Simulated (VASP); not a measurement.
# MoS₂, layer in an electric field: which settings are enough?

MoS₂, sheet, 3 atoms in the cell. R2SCAN; PAW potentials S, Mo_sv (PBE set). VASP 6.6.1.

Wanted: polarisability along the normal within 2 %.

Crystal: single layer, 2H (trigonal prismatic); In-plane mesh in multiples of three: yes; Starting cell: layer relaxed first with the same functional; Layers: 1.

POSCAR of the starting run:
```
MoS2
1.0
    3.1847541750      0.0000000000      0.0000000000
    1.5923770876      2.7580780204      0.0000000000
    0.0000000000      0.0000000000     17.1046559100
S Mo
2 1
Direct
    0.0000000000      0.0000000000      0.4092452977
    0.0000000000      0.0000000000      0.5907547023
    0.6666666667      0.6666666667      0.5000034593
```

The series start from field step (eV/A): 0.05; vacuum (Å): 14; SCF threshold EDIFF (eV): 1e-7; Cutoff ENCUT (eV): 340; k spacing (1/Å): 0.25; PREC: Accurate; ALGO: Normal. Each series keeps the choices made before it, and each single choice may use up half of a tolerance. Times cover all steps of a run.

## Field step (eV/A)

| Field step (eV/A) | Polarisability along the normal (Å³ per cell) | Time (s) |
|---|---|---|
| 0.3 | 3.516 | 266 |
| 0.1 | 3.515 | 347 |
| 0.05 | 3.51 | 217 |
| 0.02 (reference) | 3.513 | 242 |

Chosen: 0.3, the loosest value from which every tighter one stays within half of the tolerance.

## Vacuum (Å)

| Vacuum (Å) | Polarisability along the normal (Å³ per cell) | Time (s) |
|---|---|---|
| 8 | 3.506 | 89 |
| 11 | 3.516 | 143 |
| 14 | 3.516 | 266 |
| 24 (reference) | 3.516 | 899 |

Chosen: 8.

## SCF threshold EDIFF (eV)

| SCF threshold EDIFF (eV) | Polarisability along the normal (Å³ per cell) | Time (s) |
|---|---|---|
| 1e-5 | 3.502 | 64 |
| 1e-6 | 3.506 | 72 |
| 1e-7 | 3.506 | 89 |
| 1e-8 (reference) | 3.506 | 91 |

Chosen: 1e-5.

## Cutoff ENCUT (eV)

| Cutoff ENCUT (eV) | Polarisability along the normal (Å³ per cell) | Time (s) |
|---|---|---|
| 260 | 3.503 | 52 |
| 300 | 3.498 | 52 |
| 340 | 3.502 | 64 |
| 470 (reference) | 3.503 | 83 |

Chosen: 260.

## k spacing (1/Å)

| k spacing (1/Å) | Polarisability along the normal (Å³ per cell) | Time (s) |
|---|---|---|
| 0.7 | 3.503 | 38 |
| 0.45 | 3.503 | 38 |
| 0.25 | 3.503 | 52 |
| 0.16 (reference) | 3.503 | 60 |

Chosen: 0.7.

## PREC

| PREC | Polarisability along the normal (Å³ per cell) | Time (s) |
|---|---|---|
| Accurate | 3.503 | 38 |
| Normal | 3.497 | 24 |

Chosen: Normal, the fastest of those that stay within half of the tolerance.

## ALGO

| ALGO | Polarisability along the normal (Å³ per cell) | Time (s) |
|---|---|---|
| Normal | 3.497 | 24 |
| Fast | 3.504 | 23 |
| All | 3.502 | 30 |

Chosen: Normal; no other choice that stays within half of the tolerance saves 30 % of the time.

A joint check of all choices isn't shown.

## The input

INCAR.step1:
```
ALGO = Normal ; AMIN = 0.01
DIPOL = 0.5 0.5 0.5 ; EDIFF = 1E-5
EFIELD = -0.3 ; ENCUT = 260
IDIPOL = 3 ; ISMEAR = 0
KPAR = 4 ; LASPH = True
LCHARG = False ; LDIPOL = True
LMIXTAU = True ; LREAL = False
LWAVE = False ; METAGGA = R2SCAN
NELM = 150 ; PREC = Normal
SIGMA = 0.02
```

INCAR.step2, as INCAR.step1 but for:
```
- EFIELD = -0.3
```

INCAR.step3 changes the same tag again: EFIELD = 0.3.

KPOINTS:
```
Automatic mesh
0
Gamma
  6 6 1
  0 0 0
```

POSCAR:
```
MoS2
1.0
    3.1847541750      0.0000000000      0.0000000000
    1.5923770876      2.7580780204      0.0000000000
    0.0000000000      0.0000000000     11.1046559100
S Mo
2 1
Direct
    0.0000000000      0.0000000000      0.3602092701
    0.0000000000      0.0000000000      0.6397907299
    0.6666666667      0.6666666667      0.5000053283
```

Commands (each step's output is kept before the next begins):
```
cat potpaw_PBE.64/S/POTCAR potpaw_PBE.64/Mo_sv/POTCAR > POTCAR
cp INCAR.step1 INCAR
mpirun -np 4 vasp_std > vasp.out
rm WAVECAR CHG
cp INCAR.step2 INCAR
mpirun -np 4 vasp_std > vasp.out
rm WAVECAR CHG
cp INCAR.step3 INCAR
mpirun -np 4 vasp_std > vasp.out
```

The chosen input took VASP 6.6.1 24 s on 4 cores (Intel Xeon 6975P-C (Granite Rapids)), a shared host.

## An input that fails: field of 1 eV/Å with 60 electronic steps

The electronic loop stops at its limit of 60 steps.

Field step (eV/Å): 0.05 becomes 1.

Changes against the starting input:
```
- NELM = 150
- EFIELD = -0.05
+ NELM = 60
+ EFIELD = -1.0
```
